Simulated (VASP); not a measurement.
# Gap, carriers and strain in GeI2, part 9 of 11

Aim: the gap of GeI2, the masses at its band edges and their response to strain. The start is a cell from a database of measured crystal structures.

VASP 6.6.1, plane waves and PAW; the level of theory is named at each step.

So far, least gap on mesh and path (eV): step 3 (bands on a dense mesh) 1.80; step 8 (k-mesh 8×8×4, points per path segment 16) 1.80; step 10 (k-mesh 8×8×4, points per path segment 16, strain hydrostatic …) 1.78; step 14 (k-mesh 8×8×4, points per path segment 16, strain along x -0.5 %) 1.79; step 18 (k-mesh 8×8×4, points per path segment 16, strain along y -0.5 %) 1.79.

The database entry behind the starting cell has ideal inner coordinates that were not refined, so it need not match the best structure at ambient conditions.

## 20. Bands of the strained cell

Level of this step: PBEsol; plane waves and PAW (Ge_d, I) (VASP).

Input file INCAR:

```
SYSTEM = GeI2
PREC = Accurate
ENCUT = 410
EDIFF = 1E-06
NELM = 100
ISMEAR = 0
SIGMA = 0.02
LREAL = .FALSE.
ALGO = Normal
GGA = PS
NBANDS = 27
LORBIT = 11
LWAVE = .FALSE.
LCHARG = .FALSE.
KPAR = 4
ISIF = 2
```

Input file POSCAR:

```
GeI2
1.0
    4.1300000360      0.0000000000      0.0000000000
   -2.0650000180      3.5945683737      0.0000000000
    0.0000000000      0.0000000000      6.7900000000
Ge I
1 2
Direct
    0.0000000000      0.0000000000      0.0000000000
    0.3328541464      0.6657082939      0.2576944337
    0.6671458536      0.3342917061      0.7423055663
```

Input file KPOINTS:

```
Automatic mesh
0
Gamma
8 8 4
0 0 0
```

Input file KPOINTS_OPT:

```
Line mode
16
Line-mode
Reciprocal
  0.00000000   0.00000000   0.00000000 GAMMA
 -0.66501242   0.33250621   0.00000000 X

 -0.66501242   0.33250621   0.00000000 X
 -0.50000000   0.00000000   0.00000000 S

 -0.50000000   0.00000000   0.00000000 S
 -0.50000000   0.00000000   0.50000000 R

 -0.50000000   0.00000000   0.50000000 R
 -0.66501242   0.33250621   0.50000000 A

 -0.66501242   0.33250621   0.50000000 A
  0.00000000   0.00000000   0.50000000 Z

  0.00000000   0.00000000   0.50000000 Z
  0.00000000   0.00000000   0.00000000 GAMMA

  0.00000000   0.00000000   0.00000000 GAMMA
  0.00000000  -0.50000000   0.00000000 Y

  0.00000000  -0.50000000   0.00000000 Y
 -0.33498758  -0.33250621   0.00000000 X1

 -0.33498758  -0.33250621   0.00000000 X1
 -0.33498758  -0.33250621   0.50000000 A1

 -0.33498758  -0.33250621   0.50000000 A1
  0.00000000  -0.50000000   0.50000000 T

  0.00000000  -0.50000000   0.50000000 T
  0.00000000  -0.50000000   0.00000000 Y

  0.00000000   0.00000000   0.50000000 Z
  0.00000000  -0.50000000   0.50000000 T
```

The projector-augmented-wave data sets are Ge_d and I (PBE family, release 64).

Started as:

```sh
$ mpirun -np 4 vasp_std
```

Output:

```text
[... set-up lines as in an earlier step ...]
 entering main loop
       N       E                     dE             d eps       ncg     rms          rms(c)
DAV:   1     0.200283983437E+03    0.20028E+03   -0.10557E+04  5408   0.133E+03
DAV:   2     0.202392228994E+02   -0.18004E+03   -0.16742E+03  4728   0.461E+02
DAV:   3    -0.819790663485E+01   -0.28437E+02   -0.28157E+02  5112   0.953E+01
DAV:   4    -0.942547210541E+01   -0.12276E+01   -0.12267E+01  5108   0.226E+01
[...]
DAV:  10    -0.942538764570E+01   -0.11946E-05   -0.27087E-05  5209   0.277E-02    0.147E-02
DAV:  11    -0.942539026161E+01   -0.26159E-05   -0.30520E-06  4675   0.100E-02    0.404E-03
DAV:  12    -0.942539069528E+01   -0.43367E-06   -0.38917E-07  3623   0.333E-03
   1 F= -.94253907E+01 E0= -.94253907E+01  d E =-.472685E-28
 Start KPOINTS_OPT (optional k-point list driver)
k-point batch [1-78\192]
       N       E                     dE             ncg
DAV:   1    -0.143825972078E+04   -0.53814E+05     5414
DAV:   2    -0.156720497969E+05   -0.14234E+05     4795
DAV:   3    -0.179106419021E+05   -0.22386E+04     5018
DAV:   4    -0.180089417997E+05   -0.98300E+02     5176
[...]
DAV:   8    -0.180119805447E+05   -0.59597E-04     4777
DAV:   9    -0.180119805470E+05   -0.23173E-05     3730
DAV:  10    -0.180119805474E+05   -0.43119E-06     3103
[...]
k-point batch [157-192\192]
       N       E                     dE             ncg
DAV:   1     0.322081249982E+05   -0.23316E+05     2471
DAV:   2     0.257108202925E+05   -0.64973E+04     2155
DAV:   3     0.246798702851E+05   -0.10310E+04     2412
DAV:   4     0.246356300203E+05   -0.44240E+02     2384
[...]
DAV:   8     0.246342882140E+05   -0.23901E-04     2244
DAV:   9     0.246342882129E+05   -0.11492E-05     1763
DAV:  10     0.246342882127E+05   -0.20864E-06     1543
```

Run time: 43 s. Hardware: 4 MPI ranks of Intel Xeon 6975P-C (Granite Rapids), shared host; peak memory 1.3 GiB.

OUTCAR, selected parts (step 20):

```text
  Total        0.5480898      0.4345146      0.2486630      0.0000000     -0.0165794      0.0000000
  in kB        8.7115566      6.9063471      3.9523481      0.0000000     -0.2635202      0.0000000
  external PRESSURE =       6.5234172 kB  Pullay stress =       0.0000000 kB

 POSITION                                       TOTAL-FORCE (eV/Angst)
 -----------------------------------------------------------------------------------
      0.00000      0.00000      0.00000         0.000000      0.000000      0.000000
     -0.00000      2.39293      1.74975        -0.000000     -0.002144      0.001483
      2.06500      1.20163      5.04025        -0.000000      0.002144     -0.001483
 -----------------------------------------------------------------------------------
    total drift:                               -0.000000      0.000000     -0.000000

  FREE ENERGIE OF THE ION-ELECTRON SYSTEM (eV)
  ---------------------------------------------------
  free  energy   TOTEN  =        -9.4253906953 eV

  energy  without entropy=       -9.4253906953  energy(sigma->0) =       -9.42539070

[... 2 parts as in an earlier step ...]

[... 1 further part left out ...]
[key lines of the parts left out:]
E-fermi :   3.8887
```

Electronic bands along the path, in eV, zero at the valence-band top; v1 is the highest filled band, c1 the lowest empty one:

| point | v4 | v3 | v2 | v1 | c1 | c2 | c3 | c4 |
| --- | --- | --- | --- | --- | --- | --- | --- | --- |
| Γ | -1.31 | -1.26 | -1.22 | -1.21 | 2.09 | 2.58 | 2.59 | 6.32 |
| 0.53 of the way | -2.12 | -2.04 | -1.27 | -0.42 | 2.95 | 3.11 | 3.36 | 5.77 |
| X | -3.48 | -2.41 | -2.40 | -1.05 | 3.98 | 3.98 | 4.24 | 6.31 |
| 0.53 of the way | -3.28 | -2.30 | -1.96 | -0.77 | 3.20 | 3.23 | 4.29 | 4.97 |
| S | -2.81 | -2.40 | -1.24 | -0.77 | 2.28 | 3.04 | 4.28 | 4.33 |
| 0.53 of the way | -2.72 | -1.87 | -1.44 | -1.27 | 2.67 | 3.34 | 3.35 | 4.63 |
| R | -2.62 | -1.93 | -1.61 | -1.33 | 2.67 | 3.01 | 3.59 | 4.78 |
| 0.47 of the way | -3.08 | -1.56 | -1.49 | -0.78 | 2.75 | 3.06 | 3.39 | 5.42 |
| A | -3.82 | -1.40 | -1.40 | -0.28 | 2.71 | 2.71 | 3.43 | 7.01 |
| 0.47 of the way | -2.63 | -1.77 | -1.75 | -0.25 | 2.59 | 3.53 | 3.63 | 5.54 |
| Z | -1.42 | -1.06 | -1.04 | -0.01 | 1.80 | 2.38 | 2.40 | 5.99 |
| 0.47 of the way | -1.39 | -1.12 | -1.10 | -0.35 | 1.93 | 2.47 | 2.48 | 6.24 |
| Γ | -1.31 | -1.26 | -1.22 | -1.21 | 2.09 | 2.58 | 2.59 | 6.32 |
| 0.47 of the way | -2.22 | -1.25 | -1.01 | -0.31 | 2.31 | 2.94 | 3.27 | 5.33 |
| Y | -2.77 | -2.40 | -1.21 | -0.74 | 2.32 | 3.07 | 4.28 | 4.33 |
| 0.53 of the way | -3.30 | -2.27 | -2.10 | -0.78 | 3.34 | 3.45 | 4.27 | 5.17 |
| X1 | -3.48 | -2.41 | -2.40 | -1.05 | 3.98 | 3.98 | 4.24 | 6.31 |
| 0.53 of the way | -3.68 | -1.83 | -1.83 | -0.63 | 3.26 | 3.26 | 3.80 | 6.61 |
| A1 | -3.82 | -1.40 | -1.40 | -0.28 | 2.71 | 2.71 | 3.43 | 7.01 |
| 0.47 of the way | -3.20 | -1.53 | -1.46 | -0.63 | 2.78 | 2.95 | 3.47 | 5.64 |
| T | -2.58 | -1.92 | -1.58 | -1.32 | 2.68 | 3.06 | 3.61 | 4.78 |
| 0.53 of the way | -2.70 | -1.96 | -1.37 | -1.15 | 2.63 | 3.30 | 3.52 | 4.58 |
| Y | -2.77 | -2.40 | -1.21 | -0.74 | 2.32 | 3.07 | 4.28 | 4.33 |
| jump to Z | -1.42 | -1.06 | -1.04 | -0.01 | 1.80 | 2.38 | 2.40 | 5.99 |
| 0.47 of the way | -2.13 | -2.06 | -1.27 | -0.51 | 2.81 | 3.11 | 3.60 | 5.41 |
| T | -2.58 | -1.92 | -1.58 | -1.32 | 2.68 | 3.06 | 3.61 | 4.78 |

Of the projections kept (Ge, I), the largest for each band there; the rest of the weight can lie on other orbitals:

| point | v4 | v3 | v2 | v1 | c1 | c2 | c3 | c4 |
| --- | --- | --- | --- | --- | --- | --- | --- | --- |
| Γ | I 0.83 | I 0.86 | I 0.97 | I 0.97 | Ge 0.55 | Ge 0.67 | Ge 0.68 | I 0.61 |
| X | I 0.74 | I 0.96 | I 0.96 | I 0.72 | Ge 0.50 | Ge 0.50 | Ge 0.55 | I 0.87 |
| S | I 0.78 | I 0.87 | I 0.97 | I 0.79 | Ge 0.63 | Ge 0.61 | I 0.78 | I 0.52 |
| R | I 0.77 | I 0.86 | I 0.98 | I 0.79 | Ge 0.60 | I 0.55 | Ge 0.56 | I 0.68 |
| A | I 0.77 | I 0.97 | I 0.97 | I 0.74 | Ge 0.58 | Ge 0.58 | Ge 0.66 | I 0.96 |
| Z | I 0.85 | I 0.97 | I 0.97 | I 0.70 | Ge 0.68 | Ge 0.71 | Ge 0.71 | I 0.80 |

The value for the least gap on mesh and path stays at 1.80 eV, as in step 8 (changed since: strain along y 0.5 %).

## 21. Strained cell, atoms relaxed

Changes to INCAR since step 20:

```diff
@@ -10,3 +10,3 @@
 GGA = PS
-NBANDS = 27
+NBANDS = 20
 LORBIT = 11
@@ -15,2 +15,5 @@
 KPAR = 4
+IBRION = 2
+NSW = 30
 ISIF = 2
+EDIFFG = -0.003
```

Input file POSCAR:

```
GeI2
1.0
    4.1300000360      0.0000000000      0.0000000000
   -2.0650000180      3.5766849490      0.0000000000
    0.0000000000      0.0000000000      6.7560500000
Ge I
1 2
Direct
    0.0000000000      0.0000000000      0.0000000000
    0.3333333330      0.6666666670      0.2583347488
    0.6666666670      0.3333333330      0.7416652512
```

KPOINTS is that of step 20.

Started as:

```sh
$ mpirun -np 4 vasp_std
```

Output:

```text
[... set-up lines as in an earlier step ...]
 entering main loop
       N       E                     dE             d eps       ncg     rms          rms(c)
DAV:   1     0.196611723851E+03    0.19661E+03   -0.11286E+04  1620   0.183E+03
DAV:   2     0.164413450776E+02   -0.18017E+03   -0.17230E+03  1620   0.486E+02
DAV:   3    -0.840167243286E+01   -0.24843E+02   -0.24629E+02  1672   0.117E+02
DAV:   4    -0.941969442612E+01   -0.10180E+01   -0.10171E+01  1636   0.268E+01
[...]
DAV:  10    -0.942046670849E+01    0.10430E-05   -0.36865E-05  1652   0.537E-02    0.139E-02
DAV:  11    -0.942047017966E+01   -0.34712E-05   -0.49979E-06  1592   0.142E-02    0.286E-03
DAV:  12    -0.942047032057E+01   -0.14091E-06   -0.21780E-07  1060   0.406E-03
   1 F= -.94204703E+01 E0= -.94204703E+01  d E =-.942047E+01
[...]
N       E                     dE             d eps       ncg     rms          rms(c)
DAV:   1    -0.942055871279E+01   -0.88533E-04   -0.39727E-03  1492   0.243E-01    0.216E-02
DAV:   2    -0.942057195293E+01   -0.13240E-04   -0.15262E-04  1624   0.661E-02    0.695E-03
DAV:   3    -0.942057178271E+01    0.17023E-06   -0.28301E-06  1432   0.122E-02
   2 F= -.94205718E+01 E0= -.94205718E+01  d E =-.101462E-03
 trial-energy change:   -0.000101  1 .order   -0.000102   -0.000117   -0.000086
 step:   3.7926(harm=  3.7926)  dis= 0.00637  next Energy=    -9.420692 (dE=-0.222E-03)
[...]
N       E                     dE             d eps       ncg     rms          rms(c)
DAV:   1    -0.942059788897E+01   -0.25936E-04   -0.31057E-02  1428   0.680E-01    0.608E-02
DAV:   2    -0.942070155318E+01   -0.10366E-03   -0.11903E-03  1620   0.184E-01    0.205E-02
DAV:   3    -0.942070074470E+01    0.80848E-06   -0.23208E-05  1768   0.341E-02    0.130E-02
DAV:   4    -0.942069968256E+01    0.10621E-05   -0.20246E-06  1348   0.819E-03    0.568E-03
DAV:   5    -0.942069926137E+01    0.42120E-06   -0.40895E-07   920   0.379E-03
   3 F= -.94206993E+01 E0= -.94206993E+01  d E =-.228941E-03
[...]
reached required accuracy - stopping structural energy minimisation
```

It took 13 s on 4 MPI ranks; peak memory 0.86 GiB; 48 s of CPU time.

OUTCAR, selected parts (step 21):

```text
  Total        0.6054947      0.6054947      0.3453511      0.0000000      0.0000000      0.0000000
  in kB        9.7206956      9.7206956      5.5443137      0.0000000      0.0000000      0.0000000
  external PRESSURE =       8.3285683 kB  Pullay stress =       0.0000000 kB

 POSITION                                       TOTAL-FORCE (eV/Angst)
 -----------------------------------------------------------------------------------
      0.00000      0.00000      0.00000         0.000000      0.000000      0.000000
     -0.00000      2.38446      1.75169        -0.000000      0.000000      0.001660
      2.06500      1.19223      5.00436         0.000000     -0.000000     -0.001660
 -----------------------------------------------------------------------------------
    total drift:                                0.000000      0.000000     -0.000000

  FREE ENERGIE OF THE ION-ELECTRON SYSTEM (eV)
  ---------------------------------------------------
  free  energy   TOTEN  =        -9.4206992614 eV

  energy  without entropy=       -9.4206992614  energy(sigma->0) =       -9.42069926

[... 2 parts as in an earlier step ...]

[... 2 further parts left out ...]
[key lines of the parts left out:]
E-fermi :   4.0112
```

## 22. Bands of the strained cell

Changes to INCAR since step 21:

```diff
@@ -10,3 +10,3 @@
 GGA = PS
-NBANDS = 20
+NBANDS = 27
 LORBIT = 11
@@ -15,5 +15,2 @@
 KPAR = 4
-IBRION = 2
-NSW = 30
 ISIF = 2
-EDIFFG = -0.003
```

Input file POSCAR:

```
GeI2
1.0
    4.1300000360      0.0000000000      0.0000000000
   -2.0650000180      3.5766849490      0.0000000000
    0.0000000000      0.0000000000      6.7560500000
Ge I
1 2
Direct
    0.0000000000      0.0000000000      0.0000000000
    0.3333333330      0.6666666670      0.2592777383
    0.6666666670      0.3333333330      0.7407222617
```

KPOINTS is that of step 21.

Input file KPOINTS_OPT:

```
Line mode
16
Line-mode
Reciprocal
  0.00000000   0.00000000   0.00000000 GAMMA
  0.50000000   0.00000000   0.00000000 M

  0.50000000   0.00000000   0.00000000 M
  0.33333333   0.33333333   0.00000000 K

  0.33333333   0.33333333   0.00000000 K
  0.00000000   0.00000000   0.00000000 GAMMA

  0.00000000   0.00000000   0.00000000 GAMMA
  0.00000000   0.00000000   0.50000000 A

  0.00000000   0.00000000   0.50000000 A
  0.50000000   0.00000000   0.50000000 L

  0.50000000   0.00000000   0.50000000 L
  0.33333333   0.33333333   0.50000000 H

  0.33333333   0.33333333   0.50000000 H
  0.00000000   0.00000000   0.50000000 A

  0.50000000   0.00000000   0.50000000 L
  0.50000000   0.00000000   0.00000000 M

  0.33333333   0.33333333   0.00000000 K
  0.33333333   0.33333333   0.50000000 H
```

Started as:

```sh
$ mpirun -np 4 vasp_std
```

Output:

```text
[... set-up lines as in an earlier step ...]
 entering main loop
       N       E                     dE             d eps       ncg     rms          rms(c)
DAV:   1     0.203971318296E+03    0.20397E+03   -0.10451E+04  2352   0.134E+03
DAV:   2     0.215895948691E+02   -0.18238E+03   -0.16900E+03  2138   0.464E+02
DAV:   3    -0.809638489589E+01   -0.29686E+02   -0.29369E+02  2250   0.976E+01
DAV:   4    -0.941647861132E+01   -0.13201E+01   -0.13190E+01  2292   0.233E+01
[...]
DAV:  10    -0.942069631743E+01   -0.78067E-06   -0.27787E-05  2337   0.287E-02    0.145E-02
DAV:  11    -0.942069884495E+01   -0.25275E-05   -0.30586E-06  2094   0.100E-02    0.393E-03
DAV:  12    -0.942069924083E+01   -0.39588E-06   -0.36906E-07  1640   0.332E-03
   1 F= -.94206992E+01 E0= -.94206992E+01  d E =-.116568E-24
 Start KPOINTS_OPT (optional k-point list driver)
k-point batch [1-35\144]
       N       E                     dE             ncg
DAV:   1    -0.563519860891E+03   -0.21846E+05     2372
DAV:   2    -0.693566196607E+04   -0.63721E+04     2109
DAV:   3    -0.792681272161E+04   -0.99115E+03     2255
DAV:   4    -0.796912220864E+04   -0.42309E+02     2294
DAV:   5    -0.797036706621E+04   -0.12449E+01     2438
DAV:   6    -0.797040867470E+04   -0.41608E-01     2378
DAV:   7    -0.797040997589E+04   -0.13012E-02     2634
DAV:   8    -0.797040999446E+04   -0.18574E-04     2040
DAV:   9    -0.797040999539E+04   -0.93107E-06     1558
[...]
k-point batch [141-144\144]
       N       E                     dE             ncg
DAV:   1     0.230101364442E+05   -0.32543E+04      260
DAV:   2     0.223033169903E+05   -0.70682E+03      248
DAV:   3     0.221885328700E+05   -0.11478E+03      255
DAV:   4     0.221836295528E+05   -0.49033E+01      264
DAV:   5     0.221834809943E+05   -0.14856E+00      285
DAV:   6     0.221834765757E+05   -0.44186E-02      269
DAV:   7     0.221834762734E+05   -0.30226E-03      336
DAV:   8     0.221834762718E+05   -0.16634E-05      234
DAV:   9     0.221834762717E+05   -0.53842E-07      216
```

Run time: 28 s. Hardware: 4 MPI ranks; peak memory 0.97 GiB; 1.8 min of CPU time.

From OUTCAR (step 22):

```text
  Total        0.6124881      0.6124881      0.3515174      0.0000000     -0.0000000      0.0000000
  in kB        9.8329689      9.8329689      5.6433081      0.0000000     -0.0000000      0.0000000
  external PRESSURE =       8.4364153 kB  Pullay stress =       0.0000000 kB

 POSITION                                       TOTAL-FORCE (eV/Angst)
 -----------------------------------------------------------------------------------
      0.00000      0.00000      0.00000        -0.000000      0.000000      0.000000
     -0.00000      2.38446      1.75169        -0.000000      0.000000      0.001780
      2.06500      1.19223      5.00436         0.000000      0.000000     -0.001780
 -----------------------------------------------------------------------------------
    total drift:                               -0.000000      0.000000     -0.000000

  FREE ENERGIE OF THE ION-ELECTRON SYSTEM (eV)
  ---------------------------------------------------
  free  energy   TOTEN  =        -9.4206992408 eV

  energy  without entropy=       -9.4206992408  energy(sigma->0) =       -9.42069924

[... 2 parts as in an earlier step ...]

[... 1 further part left out ...]
[key lines of the parts left out:]
E-fermi :   4.0211
```

Electronic bands along the path, in eV, zero at the valence-band top; v1 is the highest filled band, c1 the lowest empty one:

| point | v4 | v3 | v2 | v1 | c1 | c2 | c3 | c4 |
| --- | --- | --- | --- | --- | --- | --- | --- | --- |
| Γ | -1.35 | -1.29 | -1.25 | -1.25 | 2.09 | 2.57 | 2.57 | 6.32 |
| 0.53 of the way | -2.40 | -1.39 | -1.08 | -0.45 | 2.33 | 2.94 | 3.40 | 5.04 |
| M | -2.84 | -2.48 | -1.26 | -0.77 | 2.26 | 3.01 | 4.21 | 4.31 |
| 0.47 of the way | -3.32 | -2.37 | -2.00 | -0.80 | 3.20 | 3.20 | 4.27 | 4.92 |
| K | -3.53 | -2.48 | -2.48 | -1.12 | 3.97 | 3.97 | 4.24 | 6.29 |
| 0.47 of the way | -2.17 | -2.09 | -1.31 | -0.45 | 2.94 | 3.10 | 3.36 | 5.73 |
| Γ | -1.35 | -1.29 | -1.25 | -1.25 | 2.09 | 2.57 | 2.57 | 6.32 |
| 0.47 of the way | -1.42 | -1.15 | -1.15 | -0.45 | 1.96 | 2.47 | 2.47 | 6.25 |
| A | -1.47 | -1.07 | -1.07 | 0.00 | 1.78 | 2.36 | 2.36 | 5.92 |
| 0.53 of the way | -2.22 | -2.20 | -1.39 | -0.73 | 2.88 | 3.21 | 3.56 | 5.24 |
| L | -2.64 | -1.99 | -1.66 | -1.36 | 2.61 | 3.01 | 3.58 | 4.74 |
| 0.47 of the way | -3.14 | -1.59 | -1.52 | -0.80 | 2.69 | 3.03 | 3.38 | 5.39 |
| H | -3.89 | -1.43 | -1.43 | -0.30 | 2.65 | 2.65 | 3.38 | 7.00 |
| 0.53 of the way | -2.61 | -1.80 | -1.72 | -0.23 | 2.53 | 3.54 | 3.58 | 5.51 |
| A | -1.47 | -1.07 | -1.07 | 0.00 | 1.78 | 2.36 | 2.36 | 5.92 |
| jump to L | -2.64 | -1.99 | -1.66 | -1.36 | 2.61 | 3.01 | 3.58 | 4.74 |
| 0.53 of the way | -2.77 | -2.02 | -1.43 | -1.20 | 2.58 | 3.26 | 3.48 | 4.52 |
| M | -2.84 | -2.48 | -1.26 | -0.77 | 2.26 | 3.01 | 4.21 | 4.31 |
| jump to K | -3.53 | -2.48 | -2.48 | -1.12 | 3.97 | 3.97 | 4.24 | 6.29 |
| 0.47 of the way | -3.71 | -1.98 | -1.98 | -0.76 | 3.36 | 3.36 | 3.86 | 6.53 |
| H | -3.89 | -1.43 | -1.43 | -0.30 | 2.65 | 2.65 | 3.38 | 7.00 |

Of the projections kept (Ge, I), the largest for each band there; the rest of the weight can lie on other orbitals:

| point | v4 | v3 | v2 | v1 | c1 | c2 | c3 | c4 |
| --- | --- | --- | --- | --- | --- | --- | --- | --- |
| Γ | I 0.83 | I 0.86 | I 0.97 | I 0.97 | Ge 0.55 | Ge 0.67 | Ge 0.67 | I 0.61 |
| M | I 0.78 | I 0.87 | I 0.97 | I 0.79 | Ge 0.62 | Ge 0.61 | I 0.78 | I 0.52 |
| K | I 0.74 | I 0.96 | I 0.96 | I 0.72 | Ge 0.50 | Ge 0.50 | Ge 0.55 | I 0.87 |
| Γ | I 0.83 | I 0.86 | I 0.97 | I 0.97 | Ge 0.55 | Ge 0.67 | Ge 0.67 | I 0.61 |
| A | I 0.85 | I 0.97 | I 0.97 | I 0.70 | Ge 0.67 | Ge 0.71 | Ge 0.71 | I 0.81 |
| L | I 0.76 | I 0.86 | I 0.98 | I 0.79 | Ge 0.60 | I 0.55 | Ge 0.56 | I 0.67 |

For the least gap on mesh and path, step 8 gave 1.80 eV; this run, with strain along z -0.5 %, gives 1.78 eV.

(Continued in part 10 of 11.)

[Lines on the potential files, build, host, timing and source positions are cut from VASP's logs without a mark.]

[Logs are printed without paths, hosts, clocks, repeated set-up lines and the standing remarks that a program may print on its own settings, such as how far it seeks lower states.]

[Hosts, paths, dates, database ids (printed as entryN), source tags and the programs' standing remarks are cut or masked in the printed files.]

[In band tables of VASP the shares of atoms and orbitals are scaled to a sum of 1 inside the atoms' spheres.]
